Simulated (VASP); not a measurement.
A run of VASP 6.6.1:

INCAR

```
SYSTEM = CoCN
PREC     = Accurate       ! precision mode
ENCUT    = 520            ! plane-wave cutoff, eV
EDIFF    = 1E-7           ! SCF threshold, eV
ISMEAR   = 0              ! smearing method
SIGMA    = 0.05           ! smearing width, eV
LREAL    = .FALSE.        ! projectors in reciprocal space
LASPH    = .TRUE.         ! aspherical terms in the spheres
NELM     = 120            ! most SCF steps
ALGO     = Normal         ! electronic algorithm
ISIF     = 2              ! what is computed and relaxed
LWAVE    = .FALSE.        ! write WAVECAR
LCHARG   = .FALSE.        ! write CHGCAR
ISPIN    = 2              ! spin polarisation
MAGMOM   = 2 0 0          ! initial moments
LORBIT   = 11             ! projections on sites
LMAXMIX  = 4              ! l up to which the mixer works
GGA      = PS             ! functional
```

The input KPOINTS:

```
Automatic mesh
0
G
  11 11 11
  0 0 0
```

The input POSCAR:

```
CoCN
1.0
    1.4019882300      0.8094382820      3.6070378002
   -1.4019882300      0.8094382820      3.6070378002
    0.0000000000     -1.6188765640      3.6070378002
Co N C
1 1 1
Direct
    0.0025050000      0.0025050000      0.0025050000
    0.5618340000      0.5618340000      0.5618340000
    0.4448776700      0.4448776700      0.4448776700
```

Potentials or basis: VASP PAW PBE potentials, release 64 (Co, N, C).

The run is started by

```sh
$ cat potpaw_PBE.64/Co/POTCAR potpaw_PBE.64/N/POTCAR potpaw_PBE.64/C/POTCAR > POTCAR
$ mpirun -np 1 vasp_std > vasp.out
```

Hardware: 1 thread of Intel(R) Xeon(R) Platinum 8375C CPU @ 2.90GHz (Ice Lake), with other jobs on the host.

Q: How long does it take, and how much memory?

A: Run time: 3.3 min on 1 thread of Intel(R) Xeon(R) Platinum 8375C CPU @ 2.90GHz (Ice Lake), with other jobs on the host, peak memory 0.25 GiB. Counts: scf iterations 17, k points 146.
